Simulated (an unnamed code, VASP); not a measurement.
Given: the input of a run of the unnamed code on Be4InCu.

The input input.yaml:

```yaml
crystal:
  lattice:
    - [0.0, 3.19204, 3.19204]
    - [3.19204, 0.0, 3.19204]
    - [3.19204, 3.19204, 0.0]
  atoms:
    - { symbol: In, position: [0.0, 0.0, 0.0] }
    - { symbol: Cu, position: [0.75, 0.75, 0.75] }
    - { symbol: Be, position: [0.37630133, 0.37630133, 0.87109601] }
    - { symbol: Be, position: [0.37630133, 0.37630133, 0.37630133] }
    - { symbol: Be, position: [0.37630133, 0.87109601, 0.37630133] }
    - { symbol: Be, position: [0.87109601, 0.37630133, 0.37630133] }
hamiltonian:
  xc: rpbe
  pseudopotentials: { kind: paw }
kpoints:
  mp_grid: { grid: [7, 7, 7] }
scf:
  occupations: { method: gaussian, width: 0.02 }
output:
  forces: true
  stress: true
  eigenvalues: true
```

Potentials or basis: unnamed-code PAW.

Command:

```console
$ dft run input.yaml --threads 2 --pin off --max-ram 5632MiB --backend cpu --events-out ev --progress --plain --runs-dir out
```

Question: Translate it to VASP 6.6.1. Potentials there: VASP PAW PBE potentials, release 64 (In, Cu, Be).

Answer: As run (the cutoff follows the program's own potentials):

Contents of run.py:

```python
from ase.calculators.vasp import Vasp
from ase.dft.bandgap import bandgap
from ase.io import read

atoms = read('Be4InCu.cif', primitive_cell=True, subtrans_included=False)
calc = Vasp(
    directory='calc',
    xc='rpbe',
    pp='PBE',
    setups='minimal',
    prec='Accurate',
    encut=500,
    ediff=1e-07,
    ismear=0,
    sigma=0.02,
    lreal=False,
    lasph=True,
    nelm=80,
    algo='Normal',
    isif=2,
    lwave=False,
    lcharg=False,
    kpts=[7, 7, 7],
    gamma=True,
)
atoms.calc = calc

print('energy (eV):', atoms.get_potential_energy())
print('free energy (eV):', atoms.get_potential_energy(force_consistent=True))
print('forces (eV/A):')
print(atoms.get_forces())
print('stress (eV/A^3, Voigt):', atoms.get_stress())
print('Fermi level (eV):', calc.get_fermi_level())
gap, top, bottom = bandgap(calc)
print('band gap (eV):', gap, 'from (spin, k, band)', top, 'to', bottom)
```

File Be4InCu.cif:

```cif
data_Be4InCu
_cell_length_a 6.38408000
_cell_length_b 6.38408000
_cell_length_c 6.38408000
_cell_angle_alpha 90.00000000
_cell_angle_beta 90.00000000
_cell_angle_gamma 90.00000000
_space_group_name_H-M_alt 'F-43m'
_space_group_name_Hall 'F -4 2 3'
_space_group_IT_number 216
loop_
_space_group_symop_operation_xyz
'x,y,z'
'y,-x,-z'
'-x,-y,z'
'-y,x,-z'
'x,-y,-z'
'y,x,z'
'-x,y,-z'
'-y,-x,z'
'z,x,y'
'-z,y,-x'
'z,-x,-y'
'-z,-y,x'
'-z,x,-y'
'z,y,x'
'-z,-x,y'
'z,-y,-x'
'y,z,x'
'-x,-z,y'
'-y,z,-x'
'x,-z,-y'
'-y,-z,x'
'x,z,y'
'y,-z,-x'
'-x,z,-y'
'x,y+1/2,z+1/2'
'y,-x+1/2,-z+1/2'
'-x,-y+1/2,z+1/2'
'-y,x+1/2,-z+1/2'
'x,-y+1/2,-z+1/2'
'y,x+1/2,z+1/2'
'-x,y+1/2,-z+1/2'
'-y,-x+1/2,z+1/2'
'z,x+1/2,y+1/2'
'-z,y+1/2,-x+1/2'
'z,-x+1/2,-y+1/2'
'-z,-y+1/2,x+1/2'
'-z,x+1/2,-y+1/2'
'z,y+1/2,x+1/2'
'-z,-x+1/2,y+1/2'
'z,-y+1/2,-x+1/2'
'y,z+1/2,x+1/2'
'-x,-z+1/2,y+1/2'
'-y,z+1/2,-x+1/2'
'x,-z+1/2,-y+1/2'
'-y,-z+1/2,x+1/2'
'x,z+1/2,y+1/2'
'y,-z+1/2,-x+1/2'
'-x,z+1/2,-y+1/2'
'x+1/2,y,z+1/2'
'y+1/2,-x,-z+1/2'
'-x+1/2,-y,z+1/2'
'-y+1/2,x,-z+1/2'
'x+1/2,-y,-z+1/2'
'y+1/2,x,z+1/2'
'-x+1/2,y,-z+1/2'
'-y+1/2,-x,z+1/2'
'z+1/2,x,y+1/2'
'-z+1/2,y,-x+1/2'
'z+1/2,-x,-y+1/2'
'-z+1/2,-y,x+1/2'
'-z+1/2,x,-y+1/2'
'z+1/2,y,x+1/2'
'-z+1/2,-x,y+1/2'
'z+1/2,-y,-x+1/2'
'y+1/2,z,x+1/2'
'-x+1/2,-z,y+1/2'
'-y+1/2,z,-x+1/2'
'x+1/2,-z,-y+1/2'
'-y+1/2,-z,x+1/2'
'x+1/2,z,y+1/2'
'y+1/2,-z,-x+1/2'
'-x+1/2,z,-y+1/2'
'x+1/2,y+1/2,z'
'y+1/2,-x+1/2,-z'
'-x+1/2,-y+1/2,z'
'-y+1/2,x+1/2,-z'
'x+1/2,-y+1/2,-z'
'y+1/2,x+1/2,z'
'-x+1/2,y+1/2,-z'
'-y+1/2,-x+1/2,z'
'z+1/2,x+1/2,y'
'-z+1/2,y+1/2,-x'
'z+1/2,-x+1/2,-y'
'-z+1/2,-y+1/2,x'
'-z+1/2,x+1/2,-y'
'z+1/2,y+1/2,x'
'-z+1/2,-x+1/2,y'
'z+1/2,-y+1/2,-x'
'y+1/2,z+1/2,x'
'-x+1/2,-z+1/2,y'
'-y+1/2,z+1/2,-x'
'x+1/2,-z+1/2,-y'
'-y+1/2,-z+1/2,x'
'x+1/2,z+1/2,y'
'y+1/2,-z+1/2,-x'
'-x+1/2,z+1/2,-y'
loop_
_atom_site_label
_atom_site_type_symbol
_atom_site_symmetry_multiplicity
_atom_site_Wyckoff_symbol
_atom_site_fract_x
_atom_site_fract_y
_atom_site_fract_z
_atom_site_occupancy
In1 In 4 a 0.0000000000 0.0000000000 0.0000000000 1
Cu1 Cu 4 d 0.2500000000 0.2500000000 0.7500000000 1
Be1 Be 16 e 0.6236986700 0.1236986700 0.8763013300 1
```

Potentials or basis: VASP PAW PBE potentials, release 64 (In, Cu, Be).

Command:

```console
$ python run.py
```

Both were run:

|  | VASP | unnamed code | unnamed code less VASP |
| --- | --- | --- | --- |
| gap on the k mesh at the Fermi level (eV) | none | none | - |
| pressure (GPa) | 5.3 | 3.8 | -1.44 |
| rms of the force components (eV/Å) | 0.029 | 0.017 | -0.0116 |

Atom by atom the forces differ by 0.012 eV/Å (rms over components). A gap of «none» marks a metal or a gap that the smearing closes. The two sets of potentials don't hold the same shells in valence.

Caveats: the PAW data sets were made with another functional, which shifts forces and pressure a little (VASP); the PAW data sets come from PBE, with cores solved anew for the run's functional, which leaves a small shift of forces and pressure (unnamed code).

How long it took:

- unnamed code: 1.8 s of wall time on 2 threads of an Arm Neoverse V2, started by `dft run input.yaml --threads 2 --pin off --max-ram 5632MiB --backend cpu --events-out ev --progress --plain --runs-dir out`.

Each time is that of a single run on a host shared with other jobs, which can slow it. A time includes anything else that the run computed. The unnamed code was a development build.
